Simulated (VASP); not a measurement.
# Li3Au in VASP: notebook

Runs on Li3Au. Level: PBEsol. Tasks: single point.

Program: VASP 6.6.1. These are calculated values, not measurements. Logs are shortened: lines on timing, memory, paths and dates and some standing lists are left out, and cuts for length are marked.

## 1. The cell of the first run

The structure is tetragonal, space group I4/mmm (No. 139). The conventional cell has a = 4.456 Å, b = 4.456 Å, c = 6.239 Å, α = 90.00°, β = 90.00°, γ = 90.00°. Within 3.6 Å of Li (site symmetry -4m2) lie 10 Li at 2.72 to 3.15 Å and 4 Au at 2.72 Å. Within 3.6 Å of Li (site symmetry 4/mmm) lie 8 Li at 2.72 Å and 6 Au at 3.12 to 3.15 Å. Within 3.6 Å of Au (site symmetry 4/mmm) lie 14 Li at 2.72 to 3.15 Å.

## 2. Single point, PBEsol (zz strain of -1 %)

Input file INCAR:

```
SYSTEM = Li3Au
  ALGO = Normal
  EDIFF = 1E-6
  ENCUT = 520
  GGA = PS
  ISIF = 2
  ISMEAR = -1
  LASPH = .TRUE.
  LCHARG = .TRUE.
  LELF = .TRUE.
  LREAL = .FALSE.
  LVHAR = .TRUE.
  LWAVE = .FALSE.
  NBANDS = 18
  NELM = 60
  PREC = Accurate
  SIGMA = 0.03
```

Input file KPOINTS:

```
k-points
0
G
  10 10 10
  0 0 0
```

Input file POSCAR:

```
Li3Au
1.0
    0.0000000000      3.1510000000      3.1194900000
    3.1510000000      0.0000000000      3.1194900000
    3.1510000000      3.1510000000      0.0000000000
Li Au
3 1
Direct
    0.2500000000      0.2500000000      0.2500000000
    0.7500000000      0.7500000000      0.7500000000
    0.5000000000      0.5000000000      0.5000000000
    0.0000000000      0.0000000000      0.0000000000
```

Potentials or basis: VASP PAW PBE potentials, release 64 (Li_sv, Au).

Command:

```console
> cat potpaw_PBE.64/Li_sv/POTCAR potpaw_PBE.64/Au/POTCAR > POTCAR
> mpirun -np 1 vasp_std > vasp.out
```

OUTCAR:

```text
SYSTEM = Li3Au
   EDIFF = 1E-6
   ENCUT = 520
   GGA = PS
   ISIF = 2
   ISMEAR = -1
   LASPH = .TRUE.
   LREAL = .FALSE.
   NELM = 60
   PREC = Accurate

 ion  position               nearest neighbor table
   1  0.250  0.250  0.250-   4 2.72   4 2.72   4 2.72   4 2.72
   2  0.750  0.750  0.750-   4 2.72   4 2.72   4 2.72   4 2.72
   3  0.500  0.500  0.500-
   4  0.000  0.000  0.000-   2 2.72   1 2.72   2 2.72   1 2.72   2 2.72   2 2.72   1 2.72   1 2.72

  LATTYP: Found a body centered tetragonal cell.
 ALAT       =     4.4561869350
 C/A-ratio  =     1.4000714267

  Lattice vectors:

 A1 = (   0.0000000000,  -3.1510000000,  -3.1194900000)
 A2 = (   0.0000000000,   3.1510000000,  -3.1194900000)
 A3 = (   3.1510000000,   0.0000000000,   3.1194900000)

Analysis of symmetry for initial positions (statically):
=====================================================================
 Subroutine PRICEL returns:
 Original cell was already a primitive cell.

 Routine SETGRP: Setting up the symmetry group for a
 body centered tetragonal supercell.

 Subroutine GETGRP returns: Found 16 space group operations
 (whereof 16 operations were pure point group operations)
 out of a pool of 16 trial point group operations.

The static configuration has the point symmetry D_4h.

Analysis of symmetry for dynamics (positions and initial velocities):
=====================================================================
 Subroutine PRICEL returns:
 Original cell was already a primitive cell.

 Routine SETGRP: Setting up the symmetry group for a
 body centered tetragonal supercell.

 Subroutine GETGRP returns: Found 16 space group operations
 (whereof 16 operations were pure point group operations)
 out of a pool of 16 trial point group operations.

The dynamic configuration has the point symmetry D_4h.

 Subroutine INISYM returns: Found 16 space group operations
 (whereof 16 operations are pure point group operations),
 and found     1 'primitive' translations

----------------------------------------------------------------------------------------

                                     Primitive cell

  volume of cell :      61.9456

  direct lattice vectors                    reciprocal lattice vectors
     0.000000000  3.151000000  3.119490000    -0.158679784  0.158679784  0.160282610
     3.151000000  0.000000000  3.119490000     0.158679784 -0.158679784  0.160282610
     3.151000000  3.151000000  0.000000000     0.158679784  0.158679784 -0.160282610

  length of vectors
     4.433961982  4.433961982  4.456186935     0.275769946  0.275769946  0.275769946

  position of ions in fractional coordinates (direct lattice)
     0.250000000  0.250000000  0.250000000
     0.750000000  0.750000000  0.750000000
     0.500000000  0.500000000  0.500000000
     0.000000000  0.000000000  0.000000000

  ion indices of the primitive-cell ions
   primitive index   ion index
                 1           1
                 2           2
                 3           3
                 4           4

----------------------------------------------------------------------------------------

 KPOINTS: k-points

Automatic generation of k-mesh.
 Grid dimensions read from file:
 generate k-points for:   10   10   10

 Generating k-lattice:

  Cartesian coordinates                     Fractional coordinates (reciprocal lattice)
    -0.015867978  0.015867978  0.016028261     0.100000000 -0.000000000  0.000000000
     0.015867978 -0.015867978  0.016028261    -0.000000000  0.100000000  0.000000000
     0.015867978  0.015867978 -0.016028261     0.000000000  0.000000000  0.100000000

  Length of vectors
     0.027576995  0.027576995  0.027576995

  Shift w.r.t. Gamma in fractional coordinates (k-lattice)
     0.000000000  0.000000000  0.000000000

 Subroutine IBZKPT returns following result:
 ===========================================

 Found    102 irreducible k-points:

 Following reciprocal coordinates:
            Coordinates               Weight
  0.000000  0.000000  0.000000      1.000000
  0.100000  0.000000  0.000000      8.000000
  0.200000  0.000000  0.000000      8.000000
  0.300000 -0.000000  0.000000      8.000000
  0.400000  0.000000  0.000000      8.000000
  0.500000 -0.000000  0.000000      4.000000
[... 16 lines left out ...]
  0.300000  0.300000  0.000000      2.000000
  0.400000  0.300000  0.000000      8.000000
 [... further k-points ...]
   k-points           NKPTS =    102   k-points in BZ     NKDIM =    102   number of bands    NBANDS=     18
   number of dos      NEDOS =    301   number of ions     NIONS =      4
   total plane-waves  NPLWV =  46656
   dimension x,y,z NGX =    36 NGY =   36 NGZ =   36
   dimension x,y,z NGXF=    72 NGYF=   72 NGZF=   72
   ions per type =               3   1
   NGX,Y,Z   is equivalent  to a cutoff of  13.50, 13.50, 13.43 a.u.
   NGXF,Y,Z  is equivalent  to a cutoff of  27.00, 27.00, 26.86 a.u.
 SYSTEM =  Li3Au
   PREC   = accura    normal or accurate (medium, high low for compatibility)
   ISTART =      0    job   : 0-new  1-cont  2-samecut
   ICHARG =      2    charge: 1-file 2-atom 10-const
   ISPIN  =      1    spin polarized calculation?
   LNONCOLLINEAR =      F non collinear calculations
   LSORBIT =      F    spin-orbit coupling
   LASPH  =      T    aspherical Exc in radial PAW
   ENCUT  =  520.0 eV  38.22 Ry    6.18 a.u.   8.24  8.24  8.29*2*pi/ulx,y,z
   NELM   =     60;   NELMIN=  2; NELMDL= -5     # of ELM steps
   EDIFF  = 0.1E-05   stopping-criterion for ELM
   LREAL  =      F    real-space projection
   EDIFFG = 0.1E-04   stopping-criterion for IOM
   NSW    =      0    number of steps for IOM
   IBRION =     -1    ionic relax: 0-MD 1-quasi-New 2-CG
   NFREE  =      0    steps in history (QN), initial steepest desc. (CG)
   ISIF   =      2    stress and relaxation
   ISYM   =      2    0-nonsym 1-usesym 2-fastsym
   POTIM  = 0.5000    time-step for ionic-motion
   TEBEG  =    0.0;   TEEND  =   0.0 temperature during run
   PSTRESS=    0.0 pullay stress
   NELECT =      20.0000    total number of electrons
   NUPDOWN=      -1.0000    fix difference up-down
   EMIN   =  10.00;   EMAX   =-10.00  energy-range for DOS
   EFERMI =   0.00;   METHOD = LEGACY
   ISMEAR =    -1;   SIGMA  =   0.03  broadening in eV -4-tet -1-fermi 0-gaus
   EFERMI_NEDOS =   21; number of points for ismear=-14 and -15
   IALGO  =     38    algorithm
   IMIX   =      4    mixing-type and parameters
     AMIX     =   0.40;   BMIX     =  1.00
     AMIX_MAG =   1.60;   BMIX_MAG =  1.00
  volume/ion in A,a.u.               =      15.49       104.51
  Fermi-wavevector in a.u.,A,eV,Ry     =   1.123090  2.122333 17.161463  1.261332
  Thomas-Fermi vector in A             =   2.259754
   LORBIT       =      0    0 simple, 1 ext, 2 COOP (PROOUT), +10 PAW based schemes
   GGA     = PS    functional components
   LHFCALC =     F    Hartree Fock is set to
   AEXX    =    0.0000 exact exchange contribution
   IVDW    =     0    specifies the selected vdW correction
   LEPSILON=     F    determine dielectric tensor
   LRPA    =     F    only Hartree local field effects (RPA)
 non-spin polarized calculation
  energy-cutoff  :      520.00
  volume of cell :       61.95
 maximum number of plane-waves:      1687
 NGX is ok and might be reduce to    36
   NGX = 17   NGY = 17   NGZ = 17

 number of electron      20.0000010 magnetization

 Free energy of the ion-electron system (eV)
  ---------------------------------------------------
  ext. energy  EPLUGINS =         0.00000000
  ---------------------------------------------------
  free energy    TOTEN  =       -11.29803579 eV

  energy without entropy =      -11.29511974  energy(sigma->0) =      -11.29657776

 E-fermi :   3.5714     XC(G=0):  -9.2233

 val. band max:        3.5366397982   @ k =   0.5000   0.4000   0.0000
 cond. band min:       3.5756078490   @ k =   0.5000  -0.0000   0.4000
 fundamental gap:      0.0389680508
 Fermi energy:         3.5714189034

 k-point     1 :       0.0000    0.0000    0.0000
  band No.  band energies     occupation
      1     -42.1538      2.00000
      2     -41.5711      2.00000
      3     -41.5569      2.00000
      4      -2.4069      2.00000
      5      -0.9020      2.00000
      6      -0.9020      2.00000
[... 10 lines left out ...]
     17      10.2499      0.00000
     18      10.5284      0.00000

 k-point     2 :       0.1000    0.0000    0.0000
  band No.  band energies     occupation
      1     -42.1537      2.00000
      2     -41.5707      2.00000
      3     -41.5573      2.00000
      4      -2.3175      2.00000
      5      -0.8923      2.00000
      6      -0.8820      2.00000
[... 10 lines left out ...]
     17      10.2103      0.00000
     18      10.4382      0.00000

 k-point     3 :       0.2000    0.0000    0.0000
  band No.  band energies     occupation
      1     -42.1532      2.00000
      2     -41.5698      2.00000
      3     -41.5584      2.00000
      4      -2.0651      2.00000
      5      -0.8531      2.00000
      6      -0.8439      2.00000
[... 10 lines left out ...]
     17      10.7492      0.00000
     18      10.8077      0.00000

 k-point     4 :       0.3000   -0.0000    0.0000
  band No.  band energies     occupation
      1     -42.1527      2.00000
      2     -41.5684      2.00000
      3     -41.5600      2.00000
      4      -1.7231      2.00000
      5      -0.8360      2.00000
      6      -0.8278      2.00000
[... 375 lines left out ...]
      4      -1.5616      2.00000
      5      -0.8136      2.00000
      6      -0.8067      2.00000
[... 10 lines left out ...]
     17      11.4474      0.00000
     18      13.6318      0.00000

 k-point    23 :       0.3000    0.3000    0.0000
  band No.  band energies     occupation
      1     -42.1525      2.00000
      2     -41.5682      2.00000
      3     -41.5606      2.00000
      4      -1.4858      2.00000
      5      -0.8916      2.00000
      6      -0.6301      2.00000
[... 10 lines left out ...]
     17      14.7751      0.00000
     18      14.7833      0.00000

 k-point    24 :       0.4000    0.3000    0.0000
  band No.  band energies     occupation
      1     -42.1522      2.00000
      2     -41.5673      2.00000
      3     -41.5615      2.00000
      4      -1.3008      2.00000
      5      -0.8749      2.00000
      6      -0.6387      2.00000
[... 10 lines left out ...]
     17      14.5961      0.00000
     18      15.4988      0.00000

 [... further k-points ...]
[... 5 lines left out ...]
  --------------------------------------------------------------------------------------
  -------------------------------------------------------------------------------------
  Total       -0.4600105     -0.4600105     -0.4366226      0.0000000      0.0000000      0.0000000
  in kB      -11.8978337    -11.8978337    -11.2929241      0.0000000      0.0000000      0.0000000
  external PRESSURE =     -11.6961972 kB  Pullay stress =       0.0000000 kB

 VOLUME and BASIS-vectors are now :
 -----------------------------------------------------------------------------
  energy-cutoff  :      520.00
  volume of cell :       61.95
      direct lattice vectors                 reciprocal lattice vectors
     0.000000000  3.151000000  3.119490000    -0.158679784  0.158679784  0.160282610
     3.151000000  0.000000000  3.119490000     0.158679784 -0.158679784  0.160282610
     3.151000000  3.151000000  0.000000000     0.158679784  0.158679784 -0.160282610

 POSITION                                       TOTAL-FORCE (eV/Angst)
 -----------------------------------------------------------------------------------
      1.57550      1.57550      1.55974        -0.000000      0.000000     -0.000000
      4.72650      4.72650      4.67924        -0.000000      0.000000      0.000000
      3.15100      3.15100      3.11949         0.000000     -0.000000      0.000000
      0.00000      0.00000      0.00000         0.000000     -0.000000      0.000000
 -----------------------------------------------------------------------------------
    total drift:                               -0.000000      0.000000      0.000000

  FREE ENERGIE OF THE ION-ELECTRON SYSTEM (eV)
  ---------------------------------------------------
  free  energy   TOTEN  =       -11.2980357870 eV

  energy  without entropy=      -11.2951197416  energy(sigma->0) =      -11.29657776
```

Wall time 80 s (1 thread of Intel Xeon Platinum 8259CL at 2.50GHz (Skylake/Cascade Lake), shared host); peak memory 0.27 GiB.

Results:

```
Free energy            : -11.2980 eV
Band gap on the k mesh : zero (band 10 reaches 7.57 eV, above the bottom of band 11 at 2.90 eV)
```

Caveat: the cell differs from its parent crystal (zz strain of -1 %); the cutoff is under 1.25 times the usual one of these potentials, so pressure, stress and relaxed cells hold a basis-set (Pulay) error; the PAW data sets were made with another functional, which shifts forces and pressure a little; spin-orbit coupling is left out, which moves the levels of the heavy elements.

## 3. Single point, PBEsol (zz strain of +1 %)

Input file INCAR:

```
SYSTEM = Li3Au
  ALGO = Normal
  EDIFF = 1E-6
  ENCUT = 520
  GGA = PS
  ISIF = 2
  ISMEAR = -1
  LASPH = .TRUE.
  LCHARG = .FALSE.
  LREAL = .FALSE.
  LWAVE = .FALSE.
  NBANDS = 18
  NELM = 100
  PREC = Accurate
  SIGMA = 0.03
```

KPOINTS is that of step 2.

Changes to POSCAR since step 2:

```diff
@@ -2,4 +2,4 @@
 1.0
-    0.0000000000      3.1510000000      3.1194900000
-    3.1510000000      0.0000000000      3.1194900000
+    0.0000000000      3.1510000000      3.1825100000
+    3.1510000000      0.0000000000      3.1825100000
     3.1510000000      3.1510000000      0.0000000000
```

Potentials or basis: VASP PAW PBE potentials, release 64 (Li_sv, Au).

Command:

```console
> cat potpaw_PBE.64/Li_sv/POTCAR potpaw_PBE.64/Au/POTCAR > POTCAR
> mpirun -np 1 vasp_std > vasp.out
```

Run time: 79 s. Hardware: 1 thread of Intel Xeon Platinum 8259CL at 2.50GHz (Skylake/Cascade Lake), shared host; peak memory 0.27 GiB.

The run converged. Its results:

- Free energy: -11.2879 eV
- Band gap on the k mesh: zero (band 10 reaches 7.42 eV, above the bottom of band 11 at 2.77 eV)

Levels at points of the mesh, in eV from the Fermi level:
```tsv
k point	band 7	band 8	band 9	band 10	band 11	band 12	band 13	band 14
(0.00, 0.00, 0.00)	-4.42	-4.07	-4.06	3.96	3.96	4.00	5.76	5.76
(0.50, 0.00, 0.00)	-3.97	-3.96	-3.57	-2.06	2.95	3.03	4.42	4.50
(0.50, 0.50, 0.00)	-3.97	-3.92	-3.14	-1.36	0.12	0.12	3.84	6.27
(0.50, 0.00, 0.50)	-3.96	-3.92	-3.10	-1.31	0.06	0.06	3.77	6.19
```

Caveat: the cell differs from its parent crystal (zz strain of +1 %); the cutoff is under 1.25 times the usual one of these potentials, so pressure, stress and relaxed cells hold a basis-set (Pulay) error; the PAW data sets were made with another functional, which shifts forces and pressure a little; spin-orbit coupling is left out, which moves the levels of the heavy elements.

## 4. Single point, PBEsol (zz strain of +2 %)

Input file INCAR:

```
ALGO     = Normal         # electronic algorithm
EDIFF    = 1E-7           # SCF threshold, eV
ENCUT    = 520            # plane-wave cutoff, eV
GGA      = PS             # functional
ISIF     = 2              # what is computed and relaxed
ISMEAR   = -1             # smearing method
LASPH    = True           # aspherical terms in the spheres
LCHARG   = True           # write CHGCAR
LELF     = True           # ELF
LREAL    = False          # projectors in reciprocal space
LVHAR    = True         
LWAVE    = False          # write WAVECAR
NBANDS   = 18             # bands
NELM     = 100            # most SCF steps
PREC     = Accurate       # precision mode
SIGMA    = 0.03           # smearing width, eV
```

Input file KPOINTS:

```
k-points
0
Gamma
  10 10 10
```

Changes to POSCAR since step 3:

```diff
@@ -2,4 +2,4 @@
 1.0
-    0.0000000000      3.1510000000      3.1825100000
-    3.1510000000      0.0000000000      3.1825100000
+    0.0000000000      3.1510000000      3.2140200000
+    3.1510000000      0.0000000000      3.2140200000
     3.1510000000      3.1510000000      0.0000000000
```

Command:

```console
> cat potpaw_PBE.64/Li_sv/POTCAR potpaw_PBE.64/Au/POTCAR > POTCAR
> mpirun -np 1 vasp_std > vasp.out
```

Wall time 1.7 min (1 thread of Intel Xeon Platinum 8259CL at 2.50GHz (Skylake/Cascade Lake), shared host); peak memory 0.27 GiB.

It converged, with:

| Quantity | Value |
| --- | --- |
| Free energy | -11.2809 eV |
| Band gap on the k mesh | zero (band 10 reaches 7.32 eV, above the bottom of band 11 at 2.69 eV) |

Levels at points of the mesh, in eV from the Fermi level:
```tsv
k point	band 8	band 9	band 10	band 11	band 12	band 13
(0.00, 0.00, 0.00)	-4.05	-4.04	3.93	3.93	4.00	5.70
(0.50, 0.00, 0.00)	-3.94	-3.56	-2.05	2.89	3.06	4.34
(0.50, 0.50, 0.00)	-3.91	-3.16	-1.39	0.16	0.16	3.83
(0.50, 0.00, 0.50)	-3.90	-3.09	-1.29	0.05	0.05	3.69
```

Caveat: the cell differs from its parent crystal (zz strain of +2 %); the cutoff is under 1.25 times the usual one of these potentials, so pressure, stress and relaxed cells hold a basis-set (Pulay) error; the PAW data sets were made with another functional, which shifts forces and pressure a little; spin-orbit coupling is left out, which moves the levels of the heavy elements.

## 5. Single point, PBEsol (volume scaled by 0.94)

Input file INCAR:

```
SYSTEM = Li3Au
  PREC = Accurate
  ENCUT = 520
  EDIFF = 1E-6
  ISMEAR = -1
  SIGMA = 0.03
  LREAL = .False.
  LASPH = .True.
  NELM = 80
  ALGO = Normal
  ISIF = 2
  LWAVE = .False.
  LCHARG = .False.
  GGA = PS
  NBANDS = 18
```

Input file KPOINTS:

```
regular mesh
0
Gamma
  10 10 10
  0 0 0
```

Input file POSCAR:

```
Li3Au
1.0
    0.0000000000      3.0866758286      3.0866758286
    3.0866758286      0.0000000000      3.0866758286
    3.0866758286      3.0866758286      0.0000000000
Li Au
3 1
Direct
    0.2500000000      0.2500000000      0.2500000000
    0.7500000000      0.7500000000      0.7500000000
    0.5000000000      0.5000000000      0.5000000000
    0.0000000000      0.0000000000      0.0000000000
```

Command:

```console
> cat potpaw_PBE.64/Li_sv/POTCAR potpaw_PBE.64/Au/POTCAR > POTCAR
> mpirun -np 1 vasp_std > vasp.out
```

It took 72 s on 1 thread of AMD EPYC 7R13, shared host; peak memory 0.17 GiB.

The run converged. Its results:

```yaml
Free_energy: -11.2994 eV
Band_gap_on_the_k_mesh: zero (band 10 reaches 8.04 eV, above the bottom of band 11 at 3.24 eV)
```

Levels at points of the mesh, in eV from the Fermi level:
```csv
k point,band 8,band 9,band 10,band 11,band 12,band 13
"(0.00, 0.00, 0.00)",-4.19,-4.19,4.14,4.14,4.14,6.12
"(0.50, 0.00, 0.00)",-4.08,-3.64,-2.12,3.11,3.11,4.72
"(0.50, 0.50, 0.00)",-4.03,-3.15,-1.37,0.03,0.03,4.18
```

Caveat: the cutoff is under 1.25 times the usual one of these potentials, so pressure, stress and relaxed cells hold a basis-set (Pulay) error; the PAW data sets were made with another functional, which shifts forces and pressure a little; spin-orbit coupling is left out, which moves the levels of the heavy elements.

## 6. Overview

| cell | gap on the mesh (eV) |
| --- | --- |
| a = 4.434, b = 4.434, c = 4.456 Å, angles 59.8, 59.8, 60.3°, 4 atoms | none |
| a = 4.479, b = 4.479, c = 4.456 Å, angles 60.2, 60.2, 59.7°, 4 atoms | none |
| a = 4.501, b = 4.501, c = 4.456 Å, angles 60.3, 60.3, 59.3°, 4 atoms | none |
| a = 4.365 Å, angles 60.0°, 4 atoms | none |

Alike in all rows: task single point; level PBEsol; potentials or basis VASP PAW PBE potentials, release 64 (Li_sv, Au); no spin polarisation; k mesh 10 × 10 × 10; cutoff (eV) 520; smearing fermi-dirac 0.03 eV.

Caveats: the cutoff is under 1.25 times the usual one of these potentials, so pressure, stress and relaxed cells hold a basis-set (Pulay) error; the PAW data sets were made with another functional, which shifts forces and pressure a little; spin-orbit coupling is left out, which moves the levels of the heavy elements.

Absolute energies hang on the potentials; compare differences alone.
